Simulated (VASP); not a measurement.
# CdPt (P4/mmm) in VASP: notebook

The runs below take CdPt through relaxation of cell and atoms, with PBEsol.

Program: VASP 6.6.1. These are calculated values, not measurements. Logs are shortened: lines on timing, memory, paths and dates and some standing lists are left out, and cuts for length are marked.

## Step 1: The cell of the first run

Symmetry: P4/mmm, No. 123, tetragonal system. Conventional cell: a = 2.985 Å, b = 2.985 Å, c = 3.846 Å, α = 90.00°, β = 90.00°, γ = 90.00°. Cd (site symmetry 4/mmm) has 8 Pt at 2.86 Å and 6 Cd at 2.99 to 3.85 Å within 3.9 Å. Pt (site symmetry 4/mmm) has 8 Cd at 2.86 Å and 6 Pt at 2.99 to 3.85 Å within 3.9 Å.

## Step 2: Relaxation of cell and atoms, PBEsol, target pressure 5 GPa, at which the enthalpy is minimised

Input file INCAR:

```
PREC = Accurate
ENCUT = 600
EDIFF = 1E-6
ISMEAR = -1
SIGMA = 0.15
LREAL = False
LASPH = True
NELM = 80
ALGO = Normal
ISIF = 3
LWAVE = False
LCHARG = False
GGA = PS
IBRION = 2
NSW = 80
EDIFFG = -0.01
PSTRESS = 50.0
```

Input file KPOINTS:

```
Automatic mesh
0
Gamma
  10 10 8
```

Input file POSCAR:

```
CdPt
1.0
    2.9854560000      0.0000000000      0.0000000000
    0.0000000000      2.9854560000      0.0000000000
    0.0000000000      0.0000000000      3.8460530000
Cd Pt
1 1
Direct
    0.0000000000      0.0000000000      0.0000000000
    0.5000000000      0.5000000000      0.5000000000
```

Potentials or basis: VASP PAW PBE potentials, release 64 (Cd, Pt).

Launch:

```
cat potpaw_PBE.64/Cd/POTCAR potpaw_PBE.64/Pt/POTCAR > POTCAR
mpirun -np 1 vasp_std > vasp.out
```

OUTCAR:

```text
PREC = Accurate
   ENCUT = 600
   EDIFF = 1E-6
   ISMEAR = -1
   LREAL = False
   LASPH = True
   NELM = 80
   ISIF = 3
   GGA = PS
   IBRION = 2
   NSW = 80
   EDIFFG = -0.01
   PSTRESS = 50.0

 ion  position               nearest neighbor table
   1  0.000  0.000  0.000-   2 2.86   2 2.86   2 2.86   2 2.86   2 2.86   2 2.86   2 2.86   2 2.86

   2  0.500  0.500  0.500-   1 2.86   1 2.86   1 2.86   1 2.86   1 2.86   1 2.86   1 2.86   1 2.86

  LATTYP: Found a simple tetragonal cell.
 ALAT       =     2.9854560000
 C/A-ratio  =     1.2882631665

  Lattice vectors:

 A1 = (   2.9854560000,   0.0000000000,   0.0000000000)
 A2 = (   0.0000000000,   2.9854560000,   0.0000000000)
 A3 = (   0.0000000000,   0.0000000000,   3.8460530000)

Analysis of symmetry for initial positions (statically):
=====================================================================
 Subroutine PRICEL returns:
 Original cell was already a primitive cell.

 Routine SETGRP: Setting up the symmetry group for a
 simple tetragonal supercell.

 Subroutine GETGRP returns: Found 16 space group operations
 (whereof 16 operations were pure point group operations)
 out of a pool of 16 trial point group operations.

The static configuration has the point symmetry D_4h.

Analysis of symmetry for dynamics (positions and initial velocities):
=====================================================================
 Subroutine PRICEL returns:
 Original cell was already a primitive cell.

 Routine SETGRP: Setting up the symmetry group for a
 simple tetragonal supercell.

 Subroutine GETGRP returns: Found 16 space group operations
 (whereof 16 operations were pure point group operations)
 out of a pool of 16 trial point group operations.

The dynamic configuration has the point symmetry D_4h.

 Subroutine INISYM returns: Found 16 space group operations
 (whereof 16 operations are pure point group operations),
 and found     1 'primitive' translations

----------------------------------------------------------------------------------------

                                     Primitive cell

  volume of cell :      34.2797

  direct lattice vectors                    reciprocal lattice vectors
     2.985456000  0.000000000  0.000000000     0.334957206  0.000000000  0.000000000
     0.000000000  2.985456000  0.000000000     0.000000000  0.334957206  0.000000000
     0.000000000  0.000000000  3.846053000     0.000000000  0.000000000  0.260006817

  length of vectors
     2.985456000  2.985456000  3.846053000     0.334957206  0.334957206  0.260006817

  position of ions in fractional coordinates (direct lattice)
     0.000000000  0.000000000  0.000000000
     0.500000000  0.500000000  0.500000000

  ion indices of the primitive-cell ions
   primitive index   ion index
                 1           1
                 2           2

----------------------------------------------------------------------------------------

 KPOINTS: Automatic mesh

Automatic generation of k-mesh.
 Grid dimensions read from file:
 generate k-points for:   10   10    8

 Generating k-lattice:

  Cartesian coordinates                     Fractional coordinates (reciprocal lattice)
     0.033495721  0.000000000  0.000000000     0.100000000  0.000000000  0.000000000
     0.000000000  0.033495721  0.000000000     0.000000000  0.100000000  0.000000000
     0.000000000  0.000000000  0.032500852     0.000000000  0.000000000  0.125000000

  Length of vectors
     0.033495721  0.033495721  0.032500852

  Shift w.r.t. Gamma in fractional coordinates (k-lattice)
     0.000000000  0.000000000  0.000000000

 Subroutine IBZKPT returns following result:
 ===========================================

 Found    105 irreducible k-points:

 Following reciprocal coordinates:
            Coordinates               Weight
  0.000000  0.000000  0.000000      1.000000
  0.100000  0.000000  0.000000      4.000000
  0.200000  0.000000  0.000000      4.000000
  0.300000  0.000000  0.000000      4.000000
  0.400000  0.000000  0.000000      4.000000
  0.500000  0.000000  0.000000      2.000000
[... 16 lines left out ...]
  0.100000  0.000000  0.125000      8.000000
  0.200000  0.000000  0.125000      8.000000
 [... further k-points ...]
   k-points           NKPTS =    105   k-points in BZ     NKDIM =    105   number of bands    NBANDS=     15
   number of dos      NEDOS =    301   number of ions     NIONS =      2
   total plane-waves  NPLWV =  18432
   dimension x,y,z NGX =    24 NGY =   24 NGZ =   32
   dimension x,y,z NGXF=    48 NGYF=   48 NGZF=   64
   ions per type =               1   1
   NGX,Y,Z   is equivalent  to a cutoff of  13.36, 13.36, 13.83 a.u.
   NGXF,Y,Z  is equivalent  to a cutoff of  26.73, 26.73, 27.66 a.u.
 SYSTEM =  unknown system
   PREC   = accura    normal or accurate (medium, high low for compatibility)
   ISTART =      0    job   : 0-new  1-cont  2-samecut
   ICHARG =      2    charge: 1-file 2-atom 10-const
   ISPIN  =      1    spin polarized calculation?
   LNONCOLLINEAR =      F non collinear calculations
   LSORBIT =      F    spin-orbit coupling
   LASPH  =      T    aspherical Exc in radial PAW
   ENCUT  =  600.0 eV  44.10 Ry    6.64 a.u.   5.96  5.96  7.68*2*pi/ulx,y,z
   NELM   =     80;   NELMIN=  2; NELMDL= -5     # of ELM steps
   EDIFF  = 0.1E-05   stopping-criterion for ELM
   LREAL  =      F    real-space projection
   EDIFFG = -.1E-01   stopping-criterion for IOM
   NSW    =     80    number of steps for IOM
   IBRION =      2    ionic relax: 0-MD 1-quasi-New 2-CG
   NFREE  =      1    steps in history (QN), initial steepest desc. (CG)
   ISIF   =      3    stress and relaxation
   ISYM   =      2    0-nonsym 1-usesym 2-fastsym
   POTIM  = 0.5000    time-step for ionic-motion
   TEBEG  =    0.0;   TEEND  =   0.0 temperature during run
   PSTRESS=   50.0 pullay stress
   NELECT =      22.0000    total number of electrons
   NUPDOWN=      -1.0000    fix difference up-down
   EMIN   =  10.00;   EMAX   =-10.00  energy-range for DOS
   EFERMI =   0.00;   METHOD = LEGACY
   ISMEAR =    -1;   SIGMA  =   0.15  broadening in eV -4-tet -1-fermi 0-gaus
   EFERMI_NEDOS =   21; number of points for ismear=-14 and -15
   IALGO  =     38    algorithm
   IMIX   =      4    mixing-type and parameters
     AMIX     =   0.40;   BMIX     =  1.00
     AMIX_MAG =   1.60;   BMIX_MAG =  1.00
  volume/ion in A,a.u.               =      17.14       115.67
  Fermi-wavevector in a.u.,A,eV,Ry     =   1.412115  2.668511 27.130968  1.994070
  Thomas-Fermi vector in A             =   2.533897
   LORBIT       =      0    0 simple, 1 ext, 2 COOP (PROOUT), +10 PAW based schemes
   GGA     = PS    functional components
   LHFCALC =     F    Hartree Fock is set to
   AEXX    =    0.0000 exact exchange contribution
   IVDW    =     0    specifies the selected vdW correction
   LEPSILON=     F    determine dielectric tensor
   LRPA    =     F    only Hartree local field effects (RPA)
 conjugate gradient relaxation of ions
 non-spin polarized calculation
  energy-cutoff  :      600.00
  volume of cell :       34.28
 maximum number of plane-waves:      1176
 NGX is ok and might be reduce to    24
   NGX = 11   NGY = 11   NGZ = 15

--------------------------------------- Ionic step        1  -------------------------------------------

 number of electron      22.0000005 magnetization

 Free energy of the ion-electron system (eV)
  ---------------------------------------------------
  ext. energy  EPLUGINS =         0.00000000
  ---------------------------------------------------
  free energy    TOTEN  =        -8.79358228 eV

  energy without entropy =       -8.75257613  energy(sigma->0) =       -8.77307920

------------------------ aborting loop because EDIFF is reached ----------------------------------------

  FORCE on cell =-STRESS in cart. coord.  units (eV):
  Direction    XX          YY          ZZ          XY          YZ          ZX
  --------------------------------------------------------------------------------------
  -------------------------------------------------------------------------------------
  Total       -0.8852732     -0.8852732     -0.6317261      0.0000000      0.0000000      0.0000000
  in kB      -41.3762632    -41.3762632    -29.5258744      0.0000000      0.0000000      0.0000000
  external PRESSURE =     -87.4261336 kB  Pullay stress =      50.0000000 kB
[... 93 lines left out ...]
  FREE ENERGIE OF THE ION-ELECTRON SYSTEM (eV)
  ---------------------------------------------------
  free  energy   TOTEN  =        -8.7909264740 eV

  energy  without entropy=       -8.7524452320  energy(sigma->0) =       -8.77168585

  enthalpy is  TOTEN    =        -7.7735751872 eV   P V=        1.0173512868

[... ionic steps 4 to 7 ...]

--------------------------------------- Ionic step        8  -------------------------------------------

 number of electron      21.9999995 magnetization

------------------------ aborting loop because EDIFF is reached ----------------------------------------

  FORCE on cell =-STRESS in cart. coord.  units (eV):
  Direction    XX          YY          ZZ          XY          YZ          ZX
  --------------------------------------------------------------------------------------
  -------------------------------------------------------------------------------------
  Total        1.0625771      1.0625771      1.0633145      0.0000000     -0.0000000      0.0000000
  in kB       52.3564415     52.3564415     52.3927796      0.0000000     -0.0000000      0.0000000
  external PRESSURE =       2.3685542 kB  Pullay stress =      50.0000000 kB
[... 61 lines left out ...]
  enthalpy is  TOTEN    =        -7.7752142720 eV   P V=        1.0191412564

--------------------------------------- Ionic step       10  -------------------------------------------

 number of electron      21.9999995 magnetization

 Free energy of the ion-electron system (eV)
  ---------------------------------------------------
  ext. energy  EPLUGINS =         0.00000000
  ---------------------------------------------------
  free energy    TOTEN  =        -8.79132973 eV

  energy without entropy =       -8.75150952  energy(sigma->0) =       -8.77141963

 E-fermi :   6.9295     XC(G=0): -12.9642

 val. band max:        6.9152730244   @ k =   0.3000   0.2000   0.5000
 cond. band min:       6.9535671191   @ k =   0.5000   0.2000   0.2500
 fundamental gap:      0.0382940947
 Fermi energy:         6.9295202245

 k-point     1 :       0.0000    0.0000    0.0000
  band No.  band energies     occupation
      1      -2.9889      2.00000
      2      -2.6914      2.00000
      3      -2.4269      2.00000
      4      -1.3991      2.00000
      5      -1.3991      2.00000
      6      -1.0232      2.00000
      7       2.6634      2.00000
      8       3.3034      2.00000
      9       5.5735      1.99976
     10       5.5735      1.99976
     11       6.1404      1.98967
     12       8.3853      0.00012
     13      14.4179      0.00000
     14      15.9227      0.00000
     15      15.9227      0.00000
[... 397 lines left out ...]
 k-point    24 :       0.2000    0.0000    0.1250
  band No.  band energies     occupation
      1      -2.5184      2.00000
      2      -2.0679      2.00000
      3      -2.0273      2.00000
      4      -1.4346      2.00000
      5      -1.3317      2.00000
      6      -1.1877      2.00000
      7       2.8480      2.00000
      8       3.5312      2.00000
      9       4.0853      2.00000
     10       5.3476      1.99995
     11       5.6470      1.99961
     12       9.4533      0.00000
     13      12.1902      0.00000
     14      16.5010      0.00000
     15      17.8003      0.00000

 [... further k-points ...]
[... 5 lines left out ...]
  --------------------------------------------------------------------------------------
  -------------------------------------------------------------------------------------
  Total        1.0150779      1.0150779      1.0174295      0.0000000     -0.0000000      0.0000000
  in kB       49.9585145     49.9585145     50.0742555      0.0000000     -0.0000000      0.0000000
  external PRESSURE =      -0.0029052 kB  Pullay stress =      50.0000000 kB
[... 17 lines left out ...]
  FREE ENERGIE OF THE ION-ELECTRON SYSTEM (eV)
  ---------------------------------------------------
  free  energy   TOTEN  =        -8.7913297277 eV

  energy  without entropy=       -8.7515095226  energy(sigma->0) =       -8.77141963

  enthalpy is  TOTEN    =        -7.7754089314 eV   P V=        1.0159207963

 reached required accuracy - stopping structural energy minimisation
```

Wall time 90 s (1 thread of Intel Xeon 6975P-C (Granite Rapids), shared host); peak memory 0.22 GiB.

Results:

```yaml
Free_energy: -8.7913 eV
Relaxed_volume: 16.28 Å³/atom
Relaxed_cell: a = 2.914 Å, b = 2.914 Å, c = 3.834 Å, α = 90.00°, β = 90.00°, γ = 90.00°
Space_group_after_relaxing_to_0.1_Å: P4/mmm (No. 123)
Energy_change_on_relaxing_the_run_minimises_the_enthalpy: +1.1 meV/atom
Ionic_steps: 10
Pressure_after_relaxing: 5.0 GPa
Band_gap_on_the_k_mesh: zero (bands 11 and 12 overlap by 5.69 eV)
```

Step by step:
| step | energy change (eV) | largest force (eV/Å) | pressure (GPa) | volume (Å³) |
| --- | --- | --- | --- | --- |
| 1 | 0.0000 | 0.0000 | -3.74 | 34.28 |
| 2 | 0.2533 | 0.0000 | 26.37 | 29.85 |
| 3 | 0.0027 | 0.0000 | 4.80 | 32.60 |
| 4 | 0.0037 | 0.0000 | 5.01 | 32.57 |
| 5 | 0.0048 | 0.0000 | 5.21 | 32.53 |
| 6 | 0.0039 | 0.0000 | 5.19 | 32.53 |
| 7 | 0.0035 | 0.0000 | 5.25 | 32.51 |
| 8 | 0.0034 | 0.0000 | 5.24 | 32.52 |
| 9 | -0.0008 | 0.0000 | 4.41 | 32.66 |
| 10 | 0.0023 | 0.0000 | 5.00 | 32.55 |

Final structure:
```
Cd Pt
1.0
     2.91385    0.00000    0.00000
     0.00000    2.91385    0.00000
     0.00000    0.00000    3.83411
Cd Pt
1 1
Direct
  0.00000 0.00000 0.00000
  0.50000 0.50000 0.50000
```

Caveat: the cell is relaxed towards a set pressure, so the run minimises the enthalpy, not the energy; the PAW data sets were made with another functional, which shifts forces and pressure a little; spin-orbit coupling is left out, which moves the levels of the heavy elements.

## Step 3: Relaxation of cell and atoms, PBEsol, target pressure 10 GPa, at which the enthalpy is minimised

Input file INCAR:

```
PREC     = Accurate       # precision mode
ENCUT    = 600            # plane-wave cutoff, eV
EDIFF    = 1E-6           # SCF threshold, eV
ISMEAR   = -1             # smearing method
SIGMA    = 0.15           # smearing width, eV
LREAL    = False          # projectors in reciprocal space
LASPH    = True           # aspherical terms in the spheres
NELM     = 80             # most SCF steps
ALGO     = Normal         # electronic algorithm
ISIF     = 3              # what is computed and relaxed
LWAVE    = False          # write WAVECAR
LCHARG   = False          # write CHGCAR
GGA      = PS             # functional
IBRION   = 2              # ionic algorithm
NSW      = 80             # ionic steps
EDIFFG   = -0.01          # ionic threshold
PSTRESS  = 100.0
```

KPOINTS is that of step 2.

POSCAR is that of step 2.

Potentials or basis: VASP PAW PBE potentials, release 64 (Cd, Pt).

Launch:

```
cat potpaw_PBE.64/Cd/POTCAR potpaw_PBE.64/Pt/POTCAR > POTCAR
mpirun -np 1 vasp_std > vasp.out
```

It took 3.6 min on 1 thread of AMD EPYC 7R43 (Zen 3), shared host; peak memory 0.19 GiB.

It converged, with:

```
Free energy                                                : -8.7554 eV
Relaxed volume                                             : 15.89 Å³/atom
Relaxed cell                                               : a = 2.890 Å, b = 2.890 Å, c = 3.806 Å, α = 90.00°, β = 90.00°, γ = 90.00°
Space group after relaxing (to 0.1 Å)                      : P4/mmm (No. 123)
Energy change on relaxing (the run minimises the enthalpy) : +19.1 meV/atom
Ionic steps                                                : 10
Pressure after relaxing                                    : 10.0 GPa
Band gap on the k mesh                                     : zero (bands 11 and 12 overlap by 5.85 eV)
```

The path:
```csv
step,energy change (eV),largest force (eV/Å),pressure (GPa),volume (Å³)
1,0.0000,0.0000,-3.74,34.28
2,0.8458,0.0000,56.58,27.49
3,0.0335,0.0000,9.31,31.89
4,0.0383,0.0000,9.83,31.81
5,0.0413,0.0000,10.17,31.76
6,0.0404,0.0000,10.17,31.76
7,0.0402,0.0000,10.24,31.75
8,0.0401,0.0000,10.22,31.75
9,0.0325,0.0000,9.38,31.87
10,0.0382,0.0000,10.00,31.78
```

Final structure:
```
Cd Pt
1.0
     2.88965    0.00000    0.00000
     0.00000    2.88965    0.00000
     0.00000    0.00000    3.80600
Cd Pt
1 1
Direct
  0.00000 0.00000 0.00000
  0.50000 0.50000 0.50000
```

Levels at points of the mesh, in eV from the Fermi level:
```csv
k point,band 7,band 8,band 9,band 10,band 11,band 12,band 13,band 14,band 15
"(0.00, 0.00, 0.00)",-4.41,-3.72,-1.38,-1.38,-0.80,1.41,7.71,9.10,9.10
"(0.50, 0.00, 0.00)",-4.29,-4.09,-3.31,-2.39,-1.64,1.19,8.94,9.21,10.36
"(0.50, 0.50, 0.00)",-2.24,-2.24,-1.98,0.00,0.00,0.25,5.37,6.58,9.48
"(0.00, 0.00, 0.50)",-6.22,-4.73,-2.53,-2.19,-2.19,-0.89,14.15,14.30,14.30
"(0.50, 0.00, 0.50)",-4.05,-1.98,-1.85,-1.36,-1.33,-1.22,3.05,4.20,14.20
"(0.50, 0.50, 0.50)",-4.66,-4.66,-1.70,0.26,4.30,5.43,5.43,6.04,6.35
```

Caveat: the cell is relaxed towards a set pressure, so the run minimises the enthalpy, not the energy; the PAW data sets were made with another functional, which shifts forces and pressure a little; spin-orbit coupling is left out, which moves the levels of the heavy elements.
